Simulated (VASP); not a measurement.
# ZnSe (Stilleite) (F-43m) in VASP: notebook

One crystal, ZnSe (Stilleite), is run at these levels: BLYP+D3(BJ), PBE, BLYP; tasks: single point, relaxation of cell and atoms.

Program: VASP 6.6.1. These are calculated values, not measurements. Logs are shortened: lines on timing, memory, paths and dates and some standing lists are left out, and cuts for length are marked.

**Experimental background.**

“Alloy Disordering Effects on the Thermal Conductivity and Energy Gap Temperature Dependence of Cd1−xZnxSe Ternary Crystals Grown by the Bridgman Method”, 2023, pmc:10253836 reports, for a bulk crystal of ZnSe at 300 K: band gap 2.695 ± 0.003 eV (an exciton energy, a little under the gap).

The results are compared with them further down.

## Step 1: The structure

It takes space group F-43m (No. 216, cubic). Conventional cell: a = 5.657 Å, b = 5.657 Å, c = 5.657 Å, α = 90.00°, β = 90.00°, γ = 90.00°. Around Se (site symmetry -43m) lie 4 Zn at 2.45 Å. Zn (site symmetry -43m) has 4 Se at 2.45 Å as nearest neighbours.

## Step 2: Single point, BLYP+D3(BJ)

INCAR reads:

```
PREC = Accurate
ENCUT = 520
EDIFF = 1E-6
ISMEAR = -1
SIGMA = 0.05
LREAL = F
LASPH = T
NELM = 80
ALGO = Normal
ISIF = 2
LWAVE = F
LCHARG = F
GGA = B5
ALDAX = 1.0
AGGAX = 1.0
AGGAC = 1.0
ALDAC = 0.0
IVDW = 12
VDW_S6 = 1.0
VDW_S8 = 2.6996
VDW_A1 = 0.4298
VDW_A2 = 4.2359
NBANDS = 16
```

KPOINTS reads:

```
Automatic mesh
0
Gamma
  8 8 8
```

POSCAR reads:

```
ZnSe
1.0
    0.0000000000      2.8286534364      2.8286534364
    2.8286534364      0.0000000000      2.8286534364
    2.8286534364      2.8286534364      0.0000000000
Se Zn
1 1
Direct
    0.7500000000      0.7500000000      0.7500000000
    0.0000000000      0.0000000000      0.0000000000
```

Potentials or basis: VASP PAW PBE potentials, release 64 (Se, Zn).

The run is started by

```
> cat potpaw_PBE.64/Se/POTCAR potpaw_PBE.64/Zn/POTCAR > POTCAR
> mpirun -np 1 vasp_std > vasp.out
```

OUTCAR:

```text
PREC = Accurate
   ENCUT = 520
   EDIFF = 1E-6
   ISMEAR = -1
   LREAL = F
   LASPH = T
   NELM = 80
   ISIF = 2
   GGA = B5
   IVDW = 12
 IVDW          = 12

 ion  position               nearest neighbor table
   1  0.750  0.750  0.750-   2 2.45   2 2.45   2 2.45   2 2.45
   2  0.000  0.000  0.000-   1 2.45   1 2.45   1 2.45   1 2.45

  LATTYP: Found a face centered cubic cell.
 ALAT       =     5.6573068728

  Lattice vectors:

 A1 = (   0.0000000000,   2.8286534364,   2.8286534364)
 A2 = (   2.8286534364,   0.0000000000,   2.8286534364)
 A3 = (   2.8286534364,   2.8286534364,   0.0000000000)

Analysis of symmetry for initial positions (statically):
=====================================================================
 Subroutine PRICEL returns:
 Original cell was already a primitive cell.

 Routine SETGRP: Setting up the symmetry group for a
 face centered cubic supercell.

 Subroutine GETGRP returns: Found 24 space group operations
 (whereof 24 operations were pure point group operations)
 out of a pool of 48 trial point group operations.

The static configuration has the point symmetry T_d .

Analysis of symmetry for dynamics (positions and initial velocities):
=====================================================================
 Subroutine PRICEL returns:
 Original cell was already a primitive cell.

 Routine SETGRP: Setting up the symmetry group for a
 face centered cubic supercell.

 Subroutine GETGRP returns: Found 24 space group operations
 (whereof 24 operations were pure point group operations)
 out of a pool of 48 trial point group operations.

The dynamic configuration has the point symmetry T_d .

 Subroutine INISYM returns: Found 24 space group operations
 (whereof 24 operations are pure point group operations),
 and found     1 'primitive' translations

----------------------------------------------------------------------------------------

                                     Primitive cell

  volume of cell :      45.2657

  direct lattice vectors                    reciprocal lattice vectors
     0.000000000  2.828653436  2.828653436    -0.176762552  0.176762552  0.176762552
     2.828653436  0.000000000  2.828653436     0.176762552 -0.176762552  0.176762552
     2.828653436  2.828653436  0.000000000     0.176762552  0.176762552 -0.176762552

  length of vectors
     4.000320053  4.000320053  4.000320053     0.306161721  0.306161721  0.306161721

  position of ions in fractional coordinates (direct lattice)
     0.750000000  0.750000000  0.750000000
     0.000000000  0.000000000  0.000000000

  ion indices of the primitive-cell ions
   primitive index   ion index
                 1           1
                 2           2

----------------------------------------------------------------------------------------

 KPOINTS: Automatic mesh

Automatic generation of k-mesh.
 Grid dimensions read from file:
 generate k-points for:    8    8    8

 Generating k-lattice:

  Cartesian coordinates                     Fractional coordinates (reciprocal lattice)
    -0.022095319  0.022095319  0.022095319     0.125000000  0.000000000  0.000000000
     0.022095319 -0.022095319  0.022095319     0.000000000  0.125000000  0.000000000
     0.022095319  0.022095319 -0.022095319     0.000000000  0.000000000  0.125000000

  Length of vectors
     0.038270215  0.038270215  0.038270215

  Shift w.r.t. Gamma in fractional coordinates (k-lattice)
     0.000000000  0.000000000  0.000000000

 Subroutine IBZKPT returns following result:
 ===========================================

 Found     29 irreducible k-points:

 Following reciprocal coordinates:
            Coordinates               Weight
  0.000000  0.000000  0.000000      1.000000
  0.125000  0.000000  0.000000      8.000000
  0.250000  0.000000  0.000000      8.000000
  0.375000  0.000000  0.000000      8.000000
  0.500000  0.000000  0.000000      4.000000
  0.125000  0.125000  0.000000      6.000000
[... 16 lines left out ...]
  0.500000  0.250000  0.125000     48.000000
 -0.375000  0.250000  0.125000     24.000000
 [... further k-points ...]
   k-points           NKPTS =     29   k-points in BZ     NKDIM =     29   number of bands    NBANDS=     16
   number of dos      NEDOS =    301   number of ions     NIONS =      2
   total plane-waves  NPLWV =  27000
   dimension x,y,z NGX =    30 NGY =   30 NGZ =   30
   dimension x,y,z NGXF=    60 NGYF=   60 NGZF=   60
   ions per type =               1   1
   NGX,Y,Z   is equivalent  to a cutoff of  12.47, 12.47, 12.47 a.u.
   NGXF,Y,Z  is equivalent  to a cutoff of  24.93, 24.93, 24.93 a.u.
 SYSTEM =  unknown system
   PREC   = accura    normal or accurate (medium, high low for compatibility)
   ISTART =      0    job   : 0-new  1-cont  2-samecut
   ICHARG =      2    charge: 1-file 2-atom 10-const
   ISPIN  =      1    spin polarized calculation?
   LNONCOLLINEAR =      F non collinear calculations
   LSORBIT =      F    spin-orbit coupling
   LASPH  =      T    aspherical Exc in radial PAW
   ENCUT  =  520.0 eV  38.22 Ry    6.18 a.u.   7.44  7.44  7.44*2*pi/ulx,y,z
   NELM   =     80;   NELMIN=  2; NELMDL= -5     # of ELM steps
   EDIFF  = 0.1E-05   stopping-criterion for ELM
   LREAL  =      F    real-space projection
   EDIFFG = 0.1E-04   stopping-criterion for IOM
   NSW    =      0    number of steps for IOM
   IBRION =     -1    ionic relax: 0-MD 1-quasi-New 2-CG
   NFREE  =      0    steps in history (QN), initial steepest desc. (CG)
   ISIF   =      2    stress and relaxation
   ISYM   =      2    0-nonsym 1-usesym 2-fastsym
   POTIM  = 0.5000    time-step for ionic-motion
   TEBEG  =    0.0;   TEEND  =   0.0 temperature during run
   PSTRESS=    0.0 pullay stress
   NELECT =      18.0000    total number of electrons
   NUPDOWN=      -1.0000    fix difference up-down
   EMIN   =  10.00;   EMAX   =-10.00  energy-range for DOS
   EFERMI =   0.00;   METHOD = LEGACY
   ISMEAR =    -1;   SIGMA  =   0.05  broadening in eV -4-tet -1-fermi 0-gaus
   EFERMI_NEDOS =   21; number of points for ismear=-14 and -15
   IALGO  =     38    algorithm
   IMIX   =      4    mixing-type and parameters
     AMIX     =   0.40;   BMIX     =  1.00
     AMIX_MAG =   1.60;   BMIX_MAG =  1.00
  volume/ion in A,a.u.               =      22.63       152.73
  Fermi-wavevector in a.u.,A,eV,Ry     =   1.203860  2.274965 19.718631  1.449279
  Thomas-Fermi vector in A             =   2.339601
   LORBIT       =      0    0 simple, 1 ext, 2 COOP (PROOUT), +10 PAW based schemes
   GGA     = B5    functional components
   LHFCALC =     F    Hartree Fock is set to
   AEXX    =    0.0000 exact exchange contribution
   IVDW    =    12    specifies the selected vdW correction
   LEPSILON=     F    determine dielectric tensor
   LRPA    =     F    only Hartree local field effects (RPA)
 non-spin polarized calculation
  energy-cutoff  :      520.00
  volume of cell :       45.27
 maximum number of plane-waves:      1243
 NGX is ok and might be reduce to    30
   NGX = 15   NGY = 15   NGZ = 15

 number of electron      18.0000008 magnetization

 Free energy of the ion-electron system (eV)
  ---------------------------------------------------
  ext. energy  EPLUGINS =         0.00000000
  ---------------------------------------------------
  free energy    TOTEN  =        -4.92007323 eV

  energy without entropy =       -4.92007320  energy(sigma->0) =       -4.92007321

 E-fermi :   2.7327     XC(G=0):  -8.8198

 val. band max:        2.0491059579   @ k =   0.0000   0.0000   0.0000
 cond. band min:       3.3470182340   @ k =   0.0000   0.0000   0.0000
 fundamental gap:      1.2979122762
 Fermi energy:         2.7326522179

 k-point     1 :       0.0000    0.0000    0.0000
  band No.  band energies     occupation
      1     -11.2437      2.00000
      2      -4.6282      2.00000
      3      -4.6282      2.00000
      4      -4.6282      2.00000
      5      -4.2653      2.00000
      6      -4.2653      2.00000
[... 8 lines left out ...]
     15      13.6483      0.00000
     16      13.6483      0.00000

 k-point     2 :       0.1250    0.0000    0.0000
  band No.  band energies     occupation
      1     -11.1437      2.00000
      2      -4.6189      2.00000
      3      -4.6126      2.00000
      4      -4.6126      2.00000
      5      -4.2666      2.00000
      6      -4.2666      2.00000
[... 8 lines left out ...]
     15      12.8796      0.00000
     16      12.9862      0.00000

 k-point     3 :       0.2500    0.0000    0.0000
  band No.  band energies     occupation
      1     -10.8841      2.00000
      2      -4.5781      2.00000
      3      -4.5781      2.00000
      4      -4.5573      2.00000
      5      -4.2651      2.00000
      6      -4.2651      2.00000
[... 8 lines left out ...]
     15      12.6429      0.00000
     16      12.9781      0.00000

 k-point     4 :       0.3750    0.0000    0.0000
  band No.  band energies     occupation
      1     -10.5933      2.00000
      2      -4.5504      2.00000
      3      -4.5504      2.00000
      4      -4.3583      2.00000
      5      -4.2548      2.00000
      6      -4.2548      2.00000
[... 8 lines left out ...]
     15      13.7418      0.00000
     16      13.7418      0.00000
[... 324 lines left out ...]
 k-point    22 :       0.3750    0.2500    0.1250
  band No.  band energies     occupation
      1     -10.6811      2.00000
      2      -4.5780      2.00000
      3      -4.5265      2.00000
      4      -4.4957      2.00000
      5      -4.2784      2.00000
      6      -4.2408      2.00000
[... 8 lines left out ...]
     15      14.4474      0.00000
     16      15.6412      0.00000

 k-point    23 :       0.5000    0.2500    0.1250
  band No.  band energies     occupation
      1     -10.4384      2.00000
      2      -4.5305      2.00000
      3      -4.5023      2.00000
      4      -4.3662      2.00000
      5      -4.2526      2.00000
      6      -4.1961      2.00000
[... 8 lines left out ...]
     15      14.7611      0.00000
     16      15.9639      0.00000

 k-point    24 :      -0.3750    0.2500    0.1250
  band No.  band energies     occupation
      1     -10.3307      2.00000
      2      -4.5230      2.00000
      3      -4.4886      2.00000
      4      -4.2951      2.00000
      5      -4.2580      2.00000
      6      -4.0533      2.00000
[... 8 lines left out ...]
     15      14.9770      0.00000
     16      15.7678      0.00000

 [... further k-points ...]

------------------------ aborting loop because EDIFF is reached ----------------------------------------

 Edisp (eV)   -1.44147

 E8    (eV) :    -1.0380

  FORCE on cell =-STRESS in cart. coord.  units (eV):
  Direction    XX          YY          ZZ          XY          YZ          ZX
  --------------------------------------------------------------------------------------
  -------------------------------------------------------------------------------------
  Total       0.08318     0.08318     0.08318     0.00000     0.00000     0.00000
  in kB       2.94413     2.94413     2.94413     0.00000     0.00000     0.00000
  external pressure =        2.94 kB  Pullay stress =        0.00 kB

 VOLUME and BASIS-vectors are now :
 -----------------------------------------------------------------------------
  energy-cutoff  :      520.00
  volume of cell :       45.27
      direct lattice vectors                 reciprocal lattice vectors
     0.000000000  2.828653436  2.828653436    -0.176762552  0.176762552  0.176762552
     2.828653436  0.000000000  2.828653436     0.176762552 -0.176762552  0.176762552
     2.828653436  2.828653436  0.000000000     0.176762552  0.176762552 -0.176762552

 POSITION                                       TOTAL-FORCE (eV/Angst)
 -----------------------------------------------------------------------------------
      4.24298      4.24298      4.24298        -0.000000     -0.000000     -0.000000
      0.00000      0.00000      0.00000         0.000000      0.000000      0.000000
 -----------------------------------------------------------------------------------
    total drift:                               -0.000000     -0.000000     -0.000000

  FREE ENERGIE OF THE ION-ELECTRON SYSTEM (eV)
  ---------------------------------------------------
  free  energy   TOTEN  =        -6.3615461129 eV

  energy  without entropy=       -6.3615460870  energy(sigma->0) =       -6.36154610
```

Run time: 14 s. Hardware: 1 thread of Intel Xeon 6975P-C (Granite Rapids), shared host; peak memory 0.18 GiB.

What came out:

| Item | Value |
| --- | --- |
| Free energy | -6.3615 eV |
| Pressure | 0.3 GPa |
| Band gap on the k mesh | 1.30 eV, direct |
| Dispersion energy per atom | -0.721 eV |

Levels at points of the mesh, in eV from the valence-band top:
```tsv
k point	band 7	band 8	band 9	band 10	band 11	band 12
(0.00, 0.00, 0.00)	0.00	0.00	0.00	1.30	5.85	5.85
(0.50, 0.00, 0.00)	-5.22	-0.87	-0.87	2.56	6.45	6.45
(0.50, 0.50, 0.00)	-4.79	-2.17	-2.17	3.13	3.50	10.85
```

Caveat: the PAW data sets were made with another functional, which shifts forces and pressure a little.

[end of part 1 of 3]
